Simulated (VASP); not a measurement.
# CePb3 (Pm-3m) in VASP: single point with PBE+U

Aim: the single point of CePb3 with PBE+U.

Program: VASP 6.6.1. These are calculated values, not measurements. Logs are shortened: lines on timing, memory, paths and dates and some standing lists are left out, and cuts for length are marked.

## 1. The structure

It takes space group Pm-3m (No. 221, cubic). Conventional cell: a = 4.864 Å, b = 4.864 Å, c = 4.864 Å, α = 90.00°, β = 90.00°, γ = 90.00°. Ce (site symmetry m-3m) has 12 Pb at 3.44 Å as nearest neighbours. Pb (site symmetry 4/mmm) is surrounded by 8 Pb at 3.44 Å and 4 Ce at 3.44 Å.

## 2. Single point, PBE+U

Contents of INCAR:

```
SYSTEM = CePb3
PREC = Accurate ; ENCUT = 520
EDIFF = 1E-7 ; ISMEAR = -1
SIGMA = 0.05 ; LREAL = .FALSE.
LASPH = .TRUE. ; NELM = 150
ALGO = Normal ; ISIF = 2
LWAVE = .FALSE. ; LCHARG = .FALSE.
LMAXMIX = 6 ; LDAU = .TRUE.
LDAUTYPE = 2 ; LDAUL = 3 -1
LDAUU = 4.3 0 ; LDAUJ = 0 0
LDAUPRINT = 1 ; GGA = PE
NBANDS = 64
```

Contents of KPOINTS:

```
regular mesh
0
G
  4 4 4
  0 0 0
```

Contents of POSCAR:

```
CePb3
1.0
    0.0000000000      4.8640000000      4.8640000000
    4.8640000000      0.0000000000      4.8640000000
    4.8640000000      4.8640000000      0.0000000000
Ce Pb
2 6
Direct
    0.0000000000      0.0000000000      0.0000000000
    0.5000000000      0.5000000000      0.5000000000
    0.0000000000      0.5000000000      0.5000000000
    0.5000000000      0.0000000000      0.0000000000
    0.0000000000      0.5000000000      0.0000000000
    0.5000000000      0.0000000000      0.5000000000
    0.0000000000      0.0000000000      0.5000000000
    0.5000000000      0.5000000000      0.0000000000
```

Potentials or basis: VASP PAW PBE potentials, release 64 (Ce, Pb_d).

Run with:

```
cat potpaw_PBE.64/Ce/POTCAR potpaw_PBE.64/Pb_d/POTCAR > POTCAR
mpirun -np 1 vasp_std > vasp.out
```

OUTCAR:

```text
SYSTEM = CePb3
   PREC = Accurate
   ENCUT = 520
   EDIFF = 1E-7
   ISMEAR = -1
   LREAL = .FALSE.
   LASPH = .TRUE.
   NELM = 150
   ISIF = 2
   GGA = PE

 ion  position               nearest neighbor table
   1  0.000  0.000  0.000-   4 3.44   5 3.44   7 3.44   3 3.44   6 3.44   7 3.44   3 3.44   5 3.44
                             8 3.44   4 3.44   6 3.44   8 3.44
   2  0.500  0.500  0.500-   3 3.44   6 3.44   8 3.44   4 3.44   5 3.44   8 3.44   4 3.44   6 3.44
                             7 3.44   3 3.44   5 3.44   7 3.44
   3  0.000  0.500  0.500-   2 3.44   5 3.44   7 3.44   1 3.44   5 3.44   8 3.44   1 3.44   6 3.44
                             7 3.44   2 3.44   6 3.44   8 3.44
   4  0.500  0.000  0.000-   1 3.44   6 3.44   8 3.44   2 3.44   6 3.44   7 3.44   2 3.44   5 3.44
                             8 3.44   1 3.44   5 3.44   7 3.44
   5  0.000  0.500  0.000-   1 3.44   3 3.44   8 3.44   2 3.44   3 3.44   7 3.44   1 3.44   4 3.44
                             7 3.44   2 3.44   4 3.44   8 3.44
   6  0.500  0.000  0.500-   2 3.44   4 3.44   7 3.44   1 3.44   4 3.44   8 3.44   2 3.44   3 3.44
                             8 3.44   1 3.44   3 3.44   7 3.44
   7  0.000  0.000  0.500-   1 3.44   3 3.44   6 3.44   1 3.44   4 3.44   5 3.44   2 3.44   3 3.44
                             5 3.44   2 3.44   4 3.44   6 3.44
   8  0.500  0.500  0.000-   2 3.44   4 3.44   5 3.44   2 3.44   3 3.44   6 3.44   1 3.44   4 3.44
                             6 3.44   1 3.44   3 3.44   5 3.44

  LATTYP: Found a face centered cubic cell.
 ALAT       =     9.7280000000

  Lattice vectors:

 A1 = (   0.0000000000,   4.8640000000,   4.8640000000)
 A2 = (   4.8640000000,   0.0000000000,   4.8640000000)
 A3 = (   4.8640000000,   4.8640000000,   0.0000000000)

Analysis of symmetry for initial positions (statically):
=====================================================================
 Subroutine PRICEL returns following result:

  LATTYP: Found a simple cubic cell.
 ALAT       =     4.8640000000

  Lattice vectors:

 A1 = (  -4.8640000000,   0.0000000000,   0.0000000000)
 A2 = (   0.0000000000,   0.0000000000,   4.8640000000)
 A3 = (   0.0000000000,   4.8640000000,   0.0000000000)

   2 primitive cells build up your supercell.

 Routine SETGRP: Setting up the symmetry group for a
 face centered cubic supercell.

 Subroutine GETGRP returns: Found 48 space group operations
 (whereof 48 operations were pure point group operations)
 out of a pool of 48 trial point group operations.

The static configuration has the point symmetry O_h .

Analysis of symmetry for dynamics (positions and initial velocities):
=====================================================================
 Subroutine PRICEL returns following result:

  LATTYP: Found a simple cubic cell.
 ALAT       =     4.8640000000

  Lattice vectors:

 A1 = (  -4.8640000000,   0.0000000000,   0.0000000000)
 A2 = (   0.0000000000,   0.0000000000,   4.8640000000)
 A3 = (   0.0000000000,   4.8640000000,   0.0000000000)

   2 primitive cells build up your supercell.

 Routine SETGRP: Setting up the symmetry group for a
 face centered cubic supercell.

 Subroutine GETGRP returns: Found 48 space group operations
 (whereof 48 operations were pure point group operations)
 out of a pool of 48 trial point group operations.

[... 160 lines left out ...]
  o =  0.0164  v = -0.7906  0.0000 -0.6124 -0.0000 -0.0000 -0.0000 -0.0000  0.0000  0.0000  0.0000  0.0000  0.0000  0.0000  0.0000      0.0000  0.0000  0.0000  0.0000  0.0000  0.0000  0.0000  0.0000  0.0000  0.0000  0.0000  0.0000  0.0000  0.0000
  o =  0.0164  v =  0.0000  0.0000  0.0000  0.0000  0.0000  0.0000  0.0000  0.0000  0.0000 -0.0000  0.9976  0.0428  0.0000 -0.0552      0.0000  0.0000  0.0000  0.0000  0.0000  0.0000  0.0000  0.0000  0.0000  0.0000  0.0000  0.0000  0.0000  0.0000
  o =  0.0164  v =  0.0000  0.0000 -0.0000  0.9976  0.0428  0.0000 -0.0552  0.0000  0.0000  0.0000  0.0000  0.0000  0.0000  0.0000      0.0000  0.0000  0.0000  0.0000  0.0000  0.0000  0.0000  0.0000  0.0000  0.0000  0.0000  0.0000  0.0000  0.0000
  o =  0.1237  v =  0.0000  0.0000  0.0000  0.0000  0.0000  0.0000  0.0000  0.0000  0.0000 -0.0000 -0.0000  0.1398  0.9842  0.1083      0.0000  0.0000  0.0000  0.0000  0.0000  0.0000  0.0000  0.0000  0.0000  0.0000  0.0000  0.0000  0.0000  0.0000
  o =  0.1237  v =  0.0000  0.0000 -0.0000 -0.0000  0.1398  0.9842  0.1083  0.0000  0.0000  0.0000  0.0000  0.0000  0.0000  0.0000      0.0000  0.0000  0.0000  0.0000  0.0000  0.0000  0.0000  0.0000  0.0000  0.0000  0.0000  0.0000  0.0000  0.0000
  o =  0.1237  v =  0.0000  0.0000  0.0000  0.0000 -0.7781  0.1768 -0.6027  0.0000  0.0000  0.0000  0.0000  0.0000  0.0000  0.0000      0.0000  0.0000  0.0000  0.0000  0.0000  0.0000  0.0000  0.0000  0.0000  0.0000  0.0000  0.0000  0.0000  0.0000
  o =  0.1237  v =  0.0000  0.0000  0.0000  0.0000  0.0000  0.0000  0.0000  0.0000  0.0000  0.0000  0.0000 -0.7781  0.1768 -0.6027      0.0000  0.0000  0.0000  0.0000  0.0000  0.0000  0.0000  0.0000  0.0000  0.0000  0.0000  0.0000  0.0000  0.0000
  o =  0.1237  v = -0.6124  0.0000  0.7906  0.0000  0.0000  0.0000  0.0000  0.0000  0.0000  0.0000  0.0000  0.0000  0.0000  0.0000      0.0000  0.0000  0.0000  0.0000  0.0000  0.0000  0.0000  0.0000  0.0000  0.0000  0.0000  0.0000  0.0000  0.0000
  o =  0.1237  v =  0.0000  0.0000  0.0000  0.0000  0.0000  0.0000  0.0000 -0.6124  0.0000  0.7906  0.0000  0.0000  0.0000  0.0000      0.0000  0.0000  0.0000  0.0000  0.0000  0.0000  0.0000  0.0000  0.0000  0.0000  0.0000  0.0000  0.0000  0.0000

atom =   2  type =  1  l = 3

 onsite density matrix

spin component  1

  0.0566  0.0000 -0.0520 -0.0000 -0.0000 -0.0000 -0.0000
  0.0000  0.0115 -0.0000 -0.0000 -0.0000  0.0000  0.0000
 -0.0520 -0.0000  0.0835  0.0000  0.0000  0.0000 -0.0000
 -0.0000 -0.0000  0.0000  0.0164 -0.0000 -0.0000  0.0000
 -0.0000 -0.0000  0.0000 -0.0000  0.0835 -0.0000  0.0520
 -0.0000  0.0000  0.0000 -0.0000 -0.0000  0.1237 -0.0000
 -0.0000  0.0000 -0.0000  0.0000  0.0520 -0.0000  0.0566

spin component  2

  0.0566  0.0000 -0.0520 -0.0000 -0.0000 -0.0000 -0.0000
  0.0000  0.0115 -0.0000 -0.0000 -0.0000  0.0000  0.0000
 -0.0520 -0.0000  0.0835  0.0000  0.0000  0.0000 -0.0000
 -0.0000 -0.0000  0.0000  0.0164 -0.0000 -0.0000  0.0000
 -0.0000 -0.0000  0.0000 -0.0000  0.0835 -0.0000  0.0520
 -0.0000  0.0000  0.0000 -0.0000 -0.0000  0.1237 -0.0000
 -0.0000  0.0000 -0.0000  0.0000  0.0520 -0.0000  0.0566

 occupancies and eigenvectors

  o =  0.0115  v =  0.0000  1.0000 -0.0000  0.0000 -0.0000  0.0000  0.0000  0.0000  0.0000  0.0000  0.0000  0.0000  0.0000  0.0000      0.0000  0.0000  0.0000  0.0000  0.0000  0.0000  0.0000  0.0000  0.0000  0.0000  0.0000  0.0000  0.0000  0.0000
  o =  0.0115  v =  0.0000  0.0000  0.0000  0.0000  0.0000  0.0000  0.0000  0.0000  1.0000 -0.0000  0.0000 -0.0000  0.0000  0.0000      0.0000  0.0000  0.0000  0.0000  0.0000  0.0000  0.0000  0.0000  0.0000  0.0000  0.0000  0.0000  0.0000  0.0000
  o =  0.0164  v =  0.0000 -0.0000 -0.0000  0.9904  0.0845 -0.0000 -0.1091  0.0000  0.0000  0.0000  0.0000  0.0000  0.0000  0.0000      0.0000  0.0000  0.0000  0.0000  0.0000  0.0000  0.0000  0.0000  0.0000  0.0000  0.0000  0.0000  0.0000  0.0000
  o =  0.0164  v =  0.0000  0.0000  0.0000  0.0000  0.0000  0.0000  0.0000  0.0000 -0.0000 -0.0000  0.9904  0.0845 -0.0000 -0.1091      0.0000  0.0000  0.0000  0.0000  0.0000  0.0000  0.0000  0.0000  0.0000  0.0000  0.0000  0.0000  0.0000  0.0000
  o =  0.0164  v =  0.0000 -0.0000 -0.0000  0.1380 -0.6065 -0.0000  0.7830  0.0000  0.0000  0.0000  0.0000  0.0000  0.0000  0.0000      0.0000  0.0000  0.0000  0.0000  0.0000  0.0000  0.0000  0.0000  0.0000  0.0000  0.0000  0.0000  0.0000  0.0000
  o =  0.0164  v =  0.0000  0.0000  0.0000  0.0000  0.0000  0.0000  0.0000  0.0000 -0.0000 -0.0000  0.1380 -0.6065 -0.0000  0.7830      0.0000  0.0000  0.0000  0.0000  0.0000  0.0000  0.0000  0.0000  0.0000  0.0000  0.0000  0.0000  0.0000  0.0000
  o =  0.0164  v =  0.0000  0.0000  0.0000  0.0000  0.0000  0.0000  0.0000 -0.7906  0.0000 -0.6124 -0.0000 -0.0000 -0.0000 -0.0000      0.0000  0.0000  0.0000  0.0000  0.0000  0.0000  0.0000  0.0000  0.0000  0.0000  0.0000  0.0000  0.0000  0.0000
  o =  0.0164  v = -0.7906  0.0000 -0.6124 -0.0000 -0.0000 -0.0000 -0.0000  0.0000  0.0000  0.0000  0.0000  0.0000  0.0000  0.0000      0.0000  0.0000  0.0000  0.0000  0.0000  0.0000  0.0000  0.0000  0.0000  0.0000  0.0000  0.0000  0.0000  0.0000
  o =  0.1237  v =  0.0000  0.0000  0.0000  0.0000  0.0000  0.0000  0.0000  0.0000  0.0000 -0.0000  0.0000  0.1683  0.9771  0.1304      0.0000  0.0000  0.0000  0.0000  0.0000  0.0000  0.0000  0.0000  0.0000  0.0000  0.0000  0.0000  0.0000  0.0000
  o =  0.1237  v =  0.0000  0.0000 -0.0000  0.0000  0.1683  0.9771  0.1304  0.0000  0.0000  0.0000  0.0000  0.0000  0.0000  0.0000      0.0000  0.0000  0.0000  0.0000  0.0000  0.0000  0.0000  0.0000  0.0000  0.0000  0.0000  0.0000  0.0000  0.0000
  o =  0.1237  v =  0.0000  0.0000  0.0000  0.0000 -0.7724  0.2129 -0.5983  0.0000  0.0000  0.0000  0.0000  0.0000  0.0000  0.0000      0.0000  0.0000  0.0000  0.0000  0.0000  0.0000  0.0000  0.0000  0.0000  0.0000  0.0000  0.0000  0.0000  0.0000
  o =  0.1237  v =  0.0000  0.0000  0.0000  0.0000  0.0000  0.0000  0.0000  0.0000  0.0000  0.0000  0.0000 -0.7724  0.2129 -0.5983      0.0000  0.0000  0.0000  0.0000  0.0000  0.0000  0.0000  0.0000  0.0000  0.0000  0.0000  0.0000  0.0000  0.0000
  o =  0.1237  v = -0.6124  0.0000  0.7906  0.0000  0.0000  0.0000  0.0000  0.0000  0.0000  0.0000  0.0000  0.0000  0.0000  0.0000      0.0000  0.0000  0.0000  0.0000  0.0000  0.0000  0.0000  0.0000  0.0000  0.0000  0.0000  0.0000  0.0000  0.0000
  o =  0.1237  v =  0.0000  0.0000  0.0000  0.0000  0.0000  0.0000  0.0000 -0.6124  0.0000  0.7906  0.0000  0.0000  0.0000  0.0000      0.0000  0.0000  0.0000  0.0000  0.0000  0.0000  0.0000  0.0000  0.0000  0.0000  0.0000  0.0000  0.0000  0.0000

 number of electron     108.0000015 magnetization

 Free energy of the ion-electron system (eV)
  ---------------------------------------------------
  ext. energy  EPLUGINS =         0.00000000
  ---------------------------------------------------
  free energy    TOTEN  =       -32.22656700 eV

  energy without entropy =      -32.09952667  energy(sigma->0) =      -32.16304684

 E-fermi :   8.1841     XC(G=0): -10.5675

 val. band max:        8.1746803122   @ k =   0.0000   0.0000   0.0000
 cond. band min:       8.2101243537   @ k =   0.5000   0.2500   0.0000
 fundamental gap:      0.0354440414
 Fermi energy:         8.1840514473

 k-point     1 :       0.0000    0.0000    0.0000
  band No.  band energies     occupation
      1     -27.6583      2.00000
      2     -27.6534      2.00000
      3     -10.3690      2.00000
      4     -10.3690      2.00000
      5     -10.3690      2.00000
      6     -10.3197      2.00000
[... 525 lines left out ...]
     63       8.9264      0.00000
     64       8.9286      0.00000

------------------------ aborting loop because EDIFF is reached ----------------------------------------

  FORCE on cell =-STRESS in cart. coord.  units (eV):
  Direction    XX          YY          ZZ          XY          YZ          ZX
  --------------------------------------------------------------------------------------
  -------------------------------------------------------------------------------------
  Total        1.7550218      1.7550218      1.7550218     -0.0000000     -0.0000000     -0.0000000
  in kB       12.2175018     12.2175018     12.2175018     -0.0000000     -0.0000000     -0.0000000
  external PRESSURE =      12.2175018 kB  Pullay stress =       0.0000000 kB

 VOLUME and BASIS-vectors are now :
 -----------------------------------------------------------------------------
  energy-cutoff  :      520.00
  volume of cell :      230.15
      direct lattice vectors                 reciprocal lattice vectors
     0.000000000  4.864000000  4.864000000    -0.102796053  0.102796053  0.102796053
     4.864000000  0.000000000  4.864000000     0.102796053 -0.102796053  0.102796053
     4.864000000  4.864000000  0.000000000     0.102796053  0.102796053 -0.102796053

 POSITION                                       TOTAL-FORCE (eV/Angst)
 -----------------------------------------------------------------------------------
      0.00000      0.00000      0.00000         0.000000      0.000000      0.000000
      4.86400      4.86400      4.86400        -0.000000     -0.000000      0.000000
      4.86400      2.43200      2.43200        -0.000000      0.000000      0.000000
      0.00000      2.43200      2.43200        -0.000000     -0.000000     -0.000000
      2.43200      0.00000      2.43200         0.000000      0.000000      0.000000
      2.43200      4.86400      2.43200        -0.000000      0.000000     -0.000000
      2.43200      2.43200      0.00000         0.000000      0.000000     -0.000000
      2.43200      2.43200      4.86400        -0.000000     -0.000000     -0.000000
 -----------------------------------------------------------------------------------
    total drift:                               -0.000000      0.000000     -0.000000

  FREE ENERGIE OF THE ION-ELECTRON SYSTEM (eV)
  ---------------------------------------------------
  free  energy   TOTEN  =       -32.2265670012 eV

  energy  without entropy=      -32.0995266691  energy(sigma->0) =      -32.16304684
```

Run time: 3.6 min. Hardware: 1 thread of AMD EPYC 9R14 (Zen 4), shared host; peak memory 0.4 GiB.

Results:

```yaml
Free_energy: -32.2266 eV
Pressure: 1.2 GPa
Band_gap_on_the_k_mesh: none (metal or under the smearing width)
```

Eigenvalues of the final occupation matrices:
| site | spin | trace | eigenvalues |
| --- | --- | --- | --- |
| site 1 f | 1 | 0.43 | 0.01 0.02 0.02 0.02 0.12 0.12 0.12 |
| site 1 f | 2 | 0.43 | 0.01 0.02 0.02 0.02 0.12 0.12 0.12 |
| site 2 f | 1 | 0.43 | 0.01 0.02 0.02 0.02 0.12 0.12 0.12 |
| site 2 f | 2 | 0.43 | 0.01 0.02 0.02 0.02 0.12 0.12 0.12 |

Caveat: U without spin polarisation on a metal has little footing. Spin polarisation is off, so any magnetic state and its effect on volume and gap are missing.
